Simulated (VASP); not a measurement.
# Ag2PHO4 (P3_112) in VASP: electric field gradients with r2SCAN

Aim: the electric field gradients of Ag2PHO4 with r2SCAN.

Everything below comes from runs of VASP 6.6.1. Logs are shortened: lines on timing, memory, paths and dates and some standing lists are left out, and cuts for length are marked.

## 1. The cell of the first run

The structure is trigonal, space group P3_112 (No. 151). The conventional cell has a = 6.283 Å, b = 6.283 Å, c = 9.090 Å, α = 90.00°, β = 90.00°, γ = 120.00°. Within 3.4 Å of Ag (site symmetry 2) lie 6 O at 2.25 to 3.14 Å and 3 Ag at 3.03 to 3.35 Å and 2 H at 3.07 Å and 2 P at 3.29 Å. Ag (site symmetry 2) has 6 O at 2.31 to 2.80 Å and 1 Ag at 3.03 Å within 3.1 Å. H (site symmetry 2) has 2 O at 1.20 Å within 1.6 Å. Within 2.1 Å of P (site symmetry 2) lie 4 O at 1.55 to 1.57 Å. Within 2.1 Å of O (site symmetry 1) lie 1 P at 1.55 Å. Within 1.6 Å of O (site symmetry 1) lie 1 H at 1.20 Å and 1 P at 1.57 Å.

## 2. Electric field gradients, r2SCAN

Contents of POSCAR:

```
Ag2PHO4
1.0
    6.2826181816      0.0000000000      0.0000000000
   -3.1413090908      5.4409069476      0.0000000000
    0.0000000000      0.0000000000      9.0898310000
Ag H P O
6 3 3 12
Direct
    0.1521593333      0.0760796667      0.0000000000
    0.9239203333      0.0760796667      0.3333333333
    0.9239203333      0.8478406667      0.6666666667
    0.5955743333      0.7977871667      0.0000000000
    0.2022128333      0.7977871667      0.3333333333
    0.2022128333      0.4044256667      0.6666666667
    0.6405028333      0.2810056667      0.1666666667
    0.7189943333      0.3594971667      0.5000000000
    0.6405028333      0.3594971667      0.8333333333
    0.9745613333      0.4872806667      0.0000000000
    0.5127193333      0.4872806667      0.3333333333
    0.5127193333      0.0254386667      0.6666666667
    0.1368023333      0.4056646667      0.9162870000
    0.5943353333      0.7311376667      0.2496203333
    0.2688623333      0.8631976667      0.5829536667
    0.1368023333      0.7311376667      0.0837130000
    0.5943353333      0.8631976667      0.7503796667
    0.2688623333      0.4056646667      0.4170463333
    0.8069403333      0.2720186667      0.1069630000
    0.7279813333      0.5349216667      0.4402963333
    0.4650783333      0.1930596667      0.7736296667
    0.8069403333      0.5349216667      0.8930370000
    0.7279813333      0.1930596667      0.5597036667
    0.4650783333      0.2720186667      0.2263703333
```

Contents of INCAR.step1:

```
SYSTEM = Ag2PHO4
PREC     = Accurate       ! precision mode
ENCUT    = 520            ! plane-wave cutoff, eV
ISMEAR   = -1             ! smearing method
SIGMA    = 0.02           ! smearing width, eV
LREAL    = Auto         
LASPH    = .True.         ! aspherical terms in the spheres
NELM     = 100            ! most SCF steps
NBANDS   = 96             ! bands
GGA      = PE             ! functional
ALGO     = Normal         ! electronic algorithm
EDIFF    = 1E-4           ! SCF threshold, eV
LWAVE    = .True.         ! write WAVECAR
LCHARG   = .False.        ! write CHGCAR
LUSENCCL = .False.
```

Contents of INCAR.step2:

```
SYSTEM = Ag2PHO4
PREC     = Accurate       ! precision mode
ENCUT    = 520            ! plane-wave cutoff, eV
EDIFF    = 1E-8           ! SCF threshold, eV
ISMEAR   = -1             ! smearing method
SIGMA    = 0.02           ! smearing width, eV
LREAL    = Auto         
LASPH    = .True.         ! aspherical terms in the spheres
NELM     = 100            ! most SCF steps
ALGO     = Normal         ! electronic algorithm
ISIF     = 2              ! what is computed and relaxed
LWAVE    = .False.        ! write WAVECAR
LCHARG   = .False.        ! write CHGCAR
METAGGA  = R2SCAN         ! meta-GGA
LMIXTAU  = .True.       
LEFG     = .True.       
NBANDS   = 96             ! bands
ISTART   = 1            
LUSENCCL = .False.
```

Contents of KPOINTS:

```
Automatic mesh
0
Gamma
  5 5 3
  0 0 0
```

Potentials or basis: VASP PAW PBE potentials, release 64 (Ag, H, P, O).

The run is started by

```sh
$ cat potpaw_PBE.64/Ag/POTCAR potpaw_PBE.64/H/POTCAR potpaw_PBE.64/P/POTCAR potpaw_PBE.64/O/POTCAR > POTCAR
$ cp INCAR.step1 INCAR
$ mpirun -np 1 vasp_std > vasp.out
$ cp INCAR.step2 INCAR
$ mpirun -np 1 vasp_std > vasp.out
```

OUTCAR:

```text
SYSTEM = Ag2PHO4
   PREC = Accurate
   ENCUT = 520
   EDIFF = 1E-8
   ISMEAR = -1
   LREAL = Auto
   LASPH = .True.
   NELM = 100
   ISIF = 2
   METAGGA = R2SCAN
   ISTART = 1

 ion  position               nearest neighbor table
   1  0.152  0.076  0.000-  13 2.25  16 2.25  21 2.68  24 2.68   4 3.03   2 3.35   3 3.35   5 3.59
                             6 3.59
   2  0.924  0.076  0.333-  18 2.25  14 2.25  19 2.68  23 2.68   5 3.03   1 3.35   3 3.35   4 3.59
                             6 3.59
   3  0.924  0.848  0.667-  15 2.25  17 2.25  22 2.68  20 2.68   6 3.03   1 3.35   2 3.35   4 3.59
                             5 3.59
   4  0.596  0.798  0.000-  17 2.31  14 2.31  22 2.76  19 2.76   1 3.03   3 3.59   2 3.59
   5  0.202  0.798  0.333-  16 2.31  15 2.31  20 2.76  24 2.76   2 3.03   1 3.59   3 3.59
   6  0.202  0.404  0.667-  13 2.31  18 2.31  21 2.76  23 2.76   3 3.03   1 3.59   2 3.59
   7  0.641  0.281  0.167-  24 1.20  19 1.20
   8  0.719  0.359  0.500-  23 1.20  20 1.20
   9  0.641  0.359  0.833-  21 1.20  22 1.20
  10  0.975  0.487  0.000-  13 1.55  16 1.55  22 1.57  19 1.57
  11  0.513  0.487  0.333-  18 1.55  14 1.55  20 1.57  24 1.57
  12  0.513  0.025  0.667-  17 1.55  15 1.55  21 1.57  23 1.57
  13  0.137  0.406  0.916-  10 1.55   1 2.25   6 2.31
  14  0.594  0.731  0.250-  11 1.55   2 2.25   4 2.31
  15  0.269  0.863  0.583-  12 1.55   3 2.25   5 2.31
  16  0.137  0.731  0.084-  10 1.55   1 2.25   5 2.31
  17  0.594  0.863  0.750-  12 1.55   3 2.25   4 2.31
  18  0.269  0.406  0.417-  11 1.55   2 2.25   6 2.31
  19  0.807  0.272  0.107-   7 1.20  10 1.57   2 2.68   4 2.76
  20  0.728  0.535  0.440-   8 1.20  11 1.57   3 2.68   5 2.76
  21  0.465  0.193  0.774-   9 1.20  12 1.57   1 2.68   6 2.76
  22  0.807  0.535  0.893-   9 1.20  10 1.57   3 2.68   4 2.76
  23  0.728  0.193  0.560-   8 1.20  12 1.57   2 2.68   6 2.76
  24  0.465  0.272  0.226-   7 1.20  11 1.57   1 2.68   5 2.76

  LATTYP: Found a hexagonal cell.
 ALAT       =     6.2826181816
 C/A-ratio  =     1.4468221269

  Lattice vectors:

 A1 = (   6.2826181816,   0.0000000000,   0.0000000000)
 A2 = (  -3.1413090908,   5.4409069476,   0.0000000000)
 A3 = (   0.0000000000,   0.0000000000,   9.0898310000)

Analysis of symmetry for initial positions (statically):
=====================================================================
 Subroutine PRICEL returns:
 Original cell was already a primitive cell.

 Routine SETGRP: Setting up the symmetry group for a
 hexagonal supercell.

 Subroutine GETGRP returns: Found  6 space group operations
 (whereof  2 operations were pure point group operations)
 out of a pool of 24 trial point group operations.

The static configuration has the point symmetry C_2 .
 The point group associated with its full space group is D_3 .

Analysis of symmetry for dynamics (positions and initial velocities):
=====================================================================
 Subroutine PRICEL returns:
 Original cell was already a primitive cell.

 Routine SETGRP: Setting up the symmetry group for a
 hexagonal supercell.

 Subroutine GETGRP returns: Found  6 space group operations
 (whereof  2 operations were pure point group operations)
 out of a pool of 24 trial point group operations.

The dynamic configuration has the point symmetry C_2 .
 The point group associated with its full space group is D_3 .

 Subroutine INISYM returns: Found  6 space group operations
 (whereof  2 operations are pure point group operations),
 and found     1 'primitive' translations

----------------------------------------------------------------------------------------

                                     Primitive cell

  volume of cell :     310.7190

  direct lattice vectors                    reciprocal lattice vectors
     6.282618182  0.000000000  0.000000000     0.159169310  0.091896444 -0.000000000
[... 121 lines left out ...]
   IBRION =     -1    ionic relax: 0-MD 1-quasi-New 2-CG
   NFREE  =      0    steps in history (QN), initial steepest desc. (CG)
   ISIF   =      2    stress and relaxation
   ISYM   =      2    0-nonsym 1-usesym 2-fastsym
   POTIM  = 0.5000    time-step for ionic-motion
   TEBEG  =    0.0;   TEEND  =   0.0 temperature during run
   PSTRESS=    0.0 pullay stress
   NELECT =     156.0000    total number of electrons
   NUPDOWN=      -1.0000    fix difference up-down
   EMIN   =  10.00;   EMAX   =-10.00  energy-range for DOS
   EFERMI =   0.00;   METHOD = LEGACY
   ISMEAR =    -1;   SIGMA  =   0.02  broadening in eV -4-tet -1-fermi 0-gaus
   EFERMI_NEDOS =   21; number of points for ismear=-14 and -15
   IALGO  =     38    algorithm
   IMIX   =      4    mixing-type and parameters
     AMIX     =   0.40;   BMIX     =  1.00
     AMIX_MAG =   1.60;   BMIX_MAG =  1.00
  volume/ion in A,a.u.               =      12.95        87.37
  Fermi-wavevector in a.u.,A,eV,Ry     =   1.301149  2.458815 23.034518  1.692989
  Thomas-Fermi vector in A             =   2.432302
   LORBIT       =      0    0 simple, 1 ext, 2 COOP (PROOUT), +10 PAW based schemes
   METAGGA = R2SCAN    functional components
   LHFCALC =     F    Hartree Fock is set to
   AEXX    =    0.0000 exact exchange contribution
   IVDW    =     0    specifies the selected vdW correction
   LEPSILON=     F    determine dielectric tensor
   LRPA    =     F    only Hartree local field effects (RPA)
 non-spin polarized calculation
  energy-cutoff  :      520.00
  volume of cell :      310.72
 maximum number of plane-waves:      8406
 NGX is ok and might be reduce to    48
   NGX = 23   NGY = 23   NGZ = 33

 number of electron     156.0000001 magnetization

 Free energy of the ion-electron system (eV)
  ---------------------------------------------------
  ext. energy  EPLUGINS =         0.00000000
  ---------------------------------------------------
  free energy    TOTEN  =      -269.84847827 eV

  energy without entropy =     -269.84847827  energy(sigma->0) =     -269.84847827

 E-fermi :   3.1176     XC(G=0): -10.5632

 val. band max:        2.6406941036   @ k =   0.0000   0.0000   0.3333
 cond. band min:       4.3202890989   @ k =   0.0000   0.0000   0.0000
 fundamental gap:      1.6795949953
 Fermi energy:         3.1176002558

 k-point     1 :       0.0000    0.0000    0.0000
  band No.  band energies     occupation
      1     -19.9517      2.00000
      2     -19.6166      2.00000
      3     -19.6166      2.00000
      4     -17.8701      2.00000
      5     -17.8701      2.00000
      6     -17.5574      2.00000
[... 1105 lines left out ...]
     89      10.6898      0.00000
     90      11.0441      0.00000
 [bands above 90 left out]

------------------------ aborting loop because EDIFF is reached ----------------------------------------

  FORCE on cell =-STRESS in cart. coord.  units (eV):
  Direction    XX          YY          ZZ          XY          YZ          ZX
  --------------------------------------------------------------------------------------
  -------------------------------------------------------------------------------------
  Total       -9.3030006     -9.3030006     -9.5257279      0.0000000      0.0000000      0.0000000
  in kB      -47.9695734    -47.9695734    -49.1180344      0.0000000      0.0000000      0.0000000
  external PRESSURE =     -48.3523937 kB  Pullay stress =       0.0000000 kB

 VOLUME and BASIS-vectors are now :
 -----------------------------------------------------------------------------
  energy-cutoff  :      520.00
  volume of cell :      310.72
      direct lattice vectors                 reciprocal lattice vectors
     6.282618182  0.000000000  0.000000000     0.159169310  0.091896444 -0.000000000
    -3.141309091  5.440906948  0.000000000     0.000000000  0.183792888  0.000000000
     0.000000000  0.000000000  9.089831000     0.000000000 -0.000000000  0.110013046

 POSITION                                       TOTAL-FORCE (eV/Angst)
 -----------------------------------------------------------------------------------
      0.71697      0.41394      0.00000        -0.056832     -0.032812     -0.000000
      5.56565      0.41394      3.02994         0.056832     -0.032812     -0.000000
      3.14131      4.61302      6.05989        -0.000000      0.065624     -0.000000
      1.23567      4.34069      0.00000        -0.000073     -0.000042     -0.000000
     -1.23567      4.34069      3.02994         0.000073     -0.000042     -0.000000
     -0.00000      2.20044      6.05989        -0.000000      0.000085     -0.000000
[... 16 lines left out ...]
      3.96717      1.05042      5.08761        -0.321051     -0.276197      0.180417
      2.06741      1.48003      2.05767        -0.078668      0.416137      0.180417
 -----------------------------------------------------------------------------------
    total drift:                               -0.000073     -0.000048      0.000002

  FREE ENERGIE OF THE ION-ELECTRON SYSTEM (eV)
  ---------------------------------------------------
  free  energy   TOTEN  =      -269.8484782691 eV

  energy  without entropy=     -269.8484782691  energy(sigma->0) =     -269.84847827

 Electric field gradients (V/A^2)
---------------------------------------------------------------------
 ion       V_xx      V_yy      V_zz      V_xy      V_xz      V_yz
---------------------------------------------------------------------
   1      22.751   -52.965    30.214    65.570   -23.699    41.047
   2      22.751   -52.964    30.213   -65.571   -23.699   -41.047
   3     -90.820    60.608    30.213    -0.001    47.397     0.000
   4      49.076    39.091   -88.167     8.646   -11.239    19.467
   5      49.076    39.091   -88.167    -8.648   -11.239   -19.467
   6      34.100    54.068   -88.168    -0.000    22.479     0.000
[... 16 lines left out ...]
  23      -8.366    13.291    -4.925    23.475   -34.762   -70.705
  24     -12.453    17.378    -4.925   -21.117   -43.851    65.457
---------------------------------------------------------------------

 Electric field gradients after diagonalization (V/A^2)
 (convention: |V_zz| > |V_xx| > |V_yy|)
----------------------------------------------------------------------
 ion       V_xx      V_yy      V_zz     asymmetry (V_yy - V_xx)/ V_zz
----------------------------------------------------------------------
   1      60.607    46.566  -107.173       0.131
   2      60.609    46.564  -107.173       0.131
   3      60.608    46.565  -107.172       0.131
   4      54.067    38.101   -92.168       0.173
   5      54.069    38.100   -92.169       0.173
   6      54.068    38.102   -92.170       0.173
[... 16 lines left out ...]
  23     -69.370   -22.629    92.000       0.508
  24     -69.369   -22.631    92.001       0.508
----------------------------------------------------------------------

           NMR quadrupolar parameters

 Cq : quadrupolar parameter    Cq=e*Q*V_zz/h
 eta: asymmetry parameters     (V_yy - V_xx)/ V_zz
 Q  : nuclear electric quadrupole moment in mb (millibarn)
----------------------------------------------------------------------
 ion       Cq(MHz)       eta       Q (mb)
----------------------------------------------------------------------
   1      -0.259       0.131       1.000
   2      -0.259       0.131       1.000
   3      -0.259       0.131       1.000
   4      -0.223       0.173       1.000
   5      -0.223       0.173       1.000
   6      -0.223       0.173       1.000
[... 16 lines left out ...]
  23       0.222       0.508       1.000
  24       0.222       0.508       1.000
----------------------------------------------------------------------
```

Wall time 5.7 min (1 × NVIDIA H100 80GB with 1 thread of AMD EPYC 7R13 (Zen 3), shared host); peak memory 1.6 GiB.

Results:

```yaml
Free_energy: -269.8485 eV
Pressure: -4.8 GPa
Largest_force: 0.460 eV/Å
Band_gap_on_the_k_mesh: 1.68 eV (least direct gap 1.80 eV)
Largest_electric_field_gradient_by_atom: Ag -107.2, -92.2 (each value once); H +4.5; P +14.7; O +88.8, +92.0 (each value once) V/Å²
```

Forces in eV/Å, atoms in the order of the input:
```
Ag  -0.057 -0.033  0.000
Ag   0.057 -0.033  0.000
Ag   0.000  0.066  0.000
Ag   0.000  0.000  0.000
Ag   0.000  0.000  0.000
Ag   0.000  0.000  0.000
H    0.000 -0.018  0.000
H    0.016  0.009  0.000
H   -0.016  0.009  0.000
P    0.015  0.008  0.000
P   -0.015  0.008  0.000
P    0.000 -0.017  0.000
O   -0.379  0.070  0.236
O    0.130 -0.363  0.236
O    0.250  0.294  0.236
O   -0.130 -0.363 -0.236
O   -0.250  0.294 -0.236
O    0.379  0.070 -0.236
O    0.079  0.416 -0.180
O   -0.400 -0.140 -0.180
O    0.321 -0.276 -0.180
O    0.400 -0.140  0.180
O   -0.321 -0.276  0.180
O   -0.079  0.416  0.180
```

Stress tensor (GPa, compression positive):
```
-4.80  0.00  0.00
 0.00 -4.80  0.00
 0.00  0.00 -4.91
```

Electric field gradients, principal values (V/Å²):
```
atom    least   middle  greatest (by size)
1 Ag   46.566   60.607            -107.173
2 Ag   46.564   60.609            -107.173
3 Ag   46.565   60.608            -107.172
4 Ag   38.101   54.067             -92.168
5 Ag   38.100   54.069             -92.169
6 Ag   38.102   54.068             -92.170
 7 H   -1.630   -2.907               4.537
 8 H   -1.630   -2.906               4.537
 9 H   -1.631   -2.906               4.537
10 P   -2.485  -12.246              14.731
11 P   -2.485  -12.246              14.731
12 P   -2.485  -12.246              14.731
13 O  -22.204  -66.639              88.843
14 O  -22.204  -66.639              88.842
15 O  -22.204  -66.638              88.842
16 O  -22.204  -66.638              88.843
17 O  -22.204  -66.639              88.843
18 O  -22.204  -66.638              88.842
19 O  -22.630  -69.370              92.000
20 O  -22.631  -69.369              92.001
21 O  -22.631  -69.369              92.001
22 O  -22.632  -69.369              92.001
23 O  -22.629  -69.370              92.000
24 O  -22.631  -69.369              92.001
```

Caveat: the cell stands under tension; without QUAD_EFG the Cq values of the log hold for a quadrupole moment of 1 mb, not for the nuclei; the PAW data sets were made with another functional, which shifts forces and pressure a little. A k mesh can miss the band edges.
